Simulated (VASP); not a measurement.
# YTe (Fm-3m) in VASP: further runs, part 3 of 3

VASP 6.6.1. Earlier steps stand in the parts before.

### Step 6. Electric field gradients, PBEsol (28.59 Å³/atom)

This run uses another cell than the first one, of 28.59 Å³/atom.

INCAR

```
SYSTEM = YTe
  PREC = Accurate
  ENCUT = 520
  EDIFF = 1E-8
  ISMEAR = -1
  SIGMA = 0.05
  LREAL = .False.
  LASPH = .True.
  NELM = 100
  ALGO = Normal
  ISIF = 2
  LWAVE = .False.
  LCHARG = .False.
  GGA = PS
  LEFG = .True.
  NBANDS = 16
```

KPOINTS

```
Automatic mesh
0
Gamma
  12 12 12
  0 0 0
```

POSCAR

```
YTe
1.0
    0.0000000000      3.0576246591      3.0576246591
    3.0576246591      0.0000000000      3.0576246591
    3.0576246591      3.0576246591      0.0000000000
Y Te
1 1
Direct
    0.0000000000      0.0000000000      0.0000000000
    0.5000000000      0.5000000000      0.5000000000
```

Potentials or basis: VASP PAW PBE potentials, release 64 (Y_sv, Te).

On the command line:

```sh
$ cat potpaw_PBE.64/Y_sv/POTCAR potpaw_PBE.64/Te/POTCAR > POTCAR
$ mpirun -np 1 vasp_std > vasp.out
```

OUTCAR:

```text
SYSTEM = YTe
   PREC = Accurate
   ENCUT = 520
   EDIFF = 1E-8
   ISMEAR = -1
   LREAL = .False.
   LASPH = .True.
   NELM = 100
   ISIF = 2
   GGA = PS

 ion  position               nearest neighbor table
   1  0.000  0.000  0.000-   2 3.06   2 3.06   2 3.06   2 3.06   2 3.06   2 3.06
   2  0.500  0.500  0.500-   1 3.06   1 3.06   1 3.06   1 3.06   1 3.06   1 3.06

  LATTYP: Found a face centered cubic cell.
 ALAT       =     6.1152493182

  Lattice vectors:

 A1 = (   0.0000000000,   3.0576246591,   3.0576246591)
 A2 = (   3.0576246591,   0.0000000000,   3.0576246591)
 A3 = (   3.0576246591,   3.0576246591,   0.0000000000)

Analysis of symmetry for initial positions (statically):
=====================================================================
 Subroutine PRICEL returns:
 Original cell was already a primitive cell.

 Routine SETGRP: Setting up the symmetry group for a
 face centered cubic supercell.

[... 644 lines left out ...]
      direct lattice vectors                 reciprocal lattice vectors
     0.000000000  3.057624659  3.057624659    -0.163525630  0.163525630  0.163525630
     3.057624659  0.000000000  3.057624659     0.163525630 -0.163525630  0.163525630
     3.057624659  3.057624659  0.000000000     0.163525630  0.163525630 -0.163525630

 POSITION                                       TOTAL-FORCE (eV/Angst)
 -----------------------------------------------------------------------------------
      0.00000      0.00000      0.00000        -0.000000     -0.000000     -0.000000
      3.05762      3.05762      3.05762         0.000000      0.000000      0.000000
 -----------------------------------------------------------------------------------
    total drift:                                0.000000     -0.000000     -0.000000

  FREE ENERGIE OF THE ION-ELECTRON SYSTEM (eV)
  ---------------------------------------------------
  free  energy   TOTEN  =       -13.0950282272 eV

  energy  without entropy=      -13.0880869714  energy(sigma->0) =      -13.09155760

 Electric field gradients (V/A^2)
---------------------------------------------------------------------
 ion       V_xx      V_yy      V_zz      V_xy      V_xz      V_yz
---------------------------------------------------------------------
   1      -0.000    -0.000    -0.000     0.000     0.000     0.000
   2      -0.000    -0.000    -0.000     0.000     0.000     0.000
---------------------------------------------------------------------

 Electric field gradients after diagonalization (V/A^2)
 (convention: |V_zz| > |V_xx| > |V_yy|)
----------------------------------------------------------------------
 ion       V_xx      V_yy      V_zz     asymmetry (V_yy - V_xx)/ V_zz
----------------------------------------------------------------------
   1      -0.000    -0.000     0.000       0.000
   2      -0.000    -0.000     0.000       0.000
----------------------------------------------------------------------

           NMR quadrupolar parameters

 Cq : quadrupolar parameter    Cq=e*Q*V_zz/h
 eta: asymmetry parameters     (V_yy - V_xx)/ V_zz
 Q  : nuclear electric quadrupole moment in mb (millibarn)
----------------------------------------------------------------------
 ion       Cq(MHz)       eta       Q (mb)
----------------------------------------------------------------------
   1       0.000       0.000       1.000
   2       0.000       0.000       1.000
----------------------------------------------------------------------
```

OSZICAR:

```text
N       E                     dE             d eps       ncg     rms          rms(c)
DAV:   1     0.554137466767E+02    0.55414E+02   -0.74427E+03  2304   0.937E+02
DAV:   2    -0.104568965432E+02   -0.65871E+02   -0.62514E+02  3128   0.193E+02
DAV:   3    -0.135296103521E+02   -0.30727E+01   -0.30516E+01  3248   0.309E+01
DAV:   4    -0.136115768968E+02   -0.81967E-01   -0.81936E-01  3072   0.513E+00
DAV:   5    -0.136133013232E+02   -0.17244E-02   -0.17244E-02  3160   0.622E-01    0.226E+01
DAV:   6    -0.131618473496E+02    0.45145E+00   -0.58724E-01  2672   0.429E+00    0.161E+01
DAV:   7    -0.131149983205E+02    0.46849E-01   -0.45689E-01  3120   0.377E+00    0.309E+00
DAV:   8    -0.130956879249E+02    0.19310E-01   -0.11786E-01  2496   0.205E+00    0.336E-01
DAV:   9    -0.130952239509E+02    0.46397E-03   -0.56413E-03  2808   0.498E-01    0.245E-01
DAV:  10    -0.130950351438E+02    0.18881E-03   -0.59527E-04  2944   0.138E-01    0.178E-01
DAV:  11    -0.130950280050E+02    0.71388E-05   -0.76262E-05  2720   0.666E-02    0.534E-02
DAV:  12    -0.130950286248E+02   -0.61979E-06   -0.76876E-06  3024   0.185E-02    0.474E-02
DAV:  13    -0.130950288699E+02   -0.24508E-06   -0.90104E-06  3720   0.182E-02    0.157E-02
DAV:  14    -0.130950286036E+02    0.26634E-06   -0.61237E-07  2872   0.542E-03    0.917E-03
DAV:  15    -0.130950282196E+02    0.38399E-06   -0.42752E-07  3608   0.365E-03    0.103E-03
DAV:  16    -0.130950282272E+02   -0.75927E-08   -0.95921E-09  2096   0.658E-04
   1 F= -.13095028E+02 E0= -.13091558E+02  d E =-.694126E-02
```

It took 1.7 min on 1 thread of Intel Xeon 8259CL, shared host; peak memory 0.24 GiB.

What came out:

```
Free energy                             : -13.0950 eV
Pressure                                : -1.1 GPa
Band gap on the k mesh                  : zero (an odd number of electrons rules out a gap without spin polarisation)
Largest electric field gradient by atom : under 0.05 V/Å² on every atom
```

Caveat: the PAW data sets were made with another functional, which shifts forces and pressure a little; spin-orbit coupling is left out, which moves the levels of the heavy elements.

### Step 7. The runs side by side

```tsv
cell	gap on the mesh (eV)	pressure (GPa)
a = 4.295 Å, angles 60.0°, 2 atoms	none	0.2
a = 4.310 Å, angles 60.0°, 2 atoms	none	-0.5
a = 4.324 Å, angles 60.0°, 2 atoms	none	-1.1
```

Alike in all rows: task electric field gradients; level PBEsol; potentials or basis VASP PAW PBE potentials, release 64 (Y_sv, Te); no spin polarisation; k mesh 12 × 12 × 12; cutoff (eV) 520; smearing fermi-dirac 0.05 eV.

Caveats: the PAW data sets were made with another functional, which shifts forces and pressure a little; spin-orbit coupling is left out, which moves the levels of the heavy elements.

Total energies depend on the potentials used, so only differences within one code and one set of settings carry meaning.
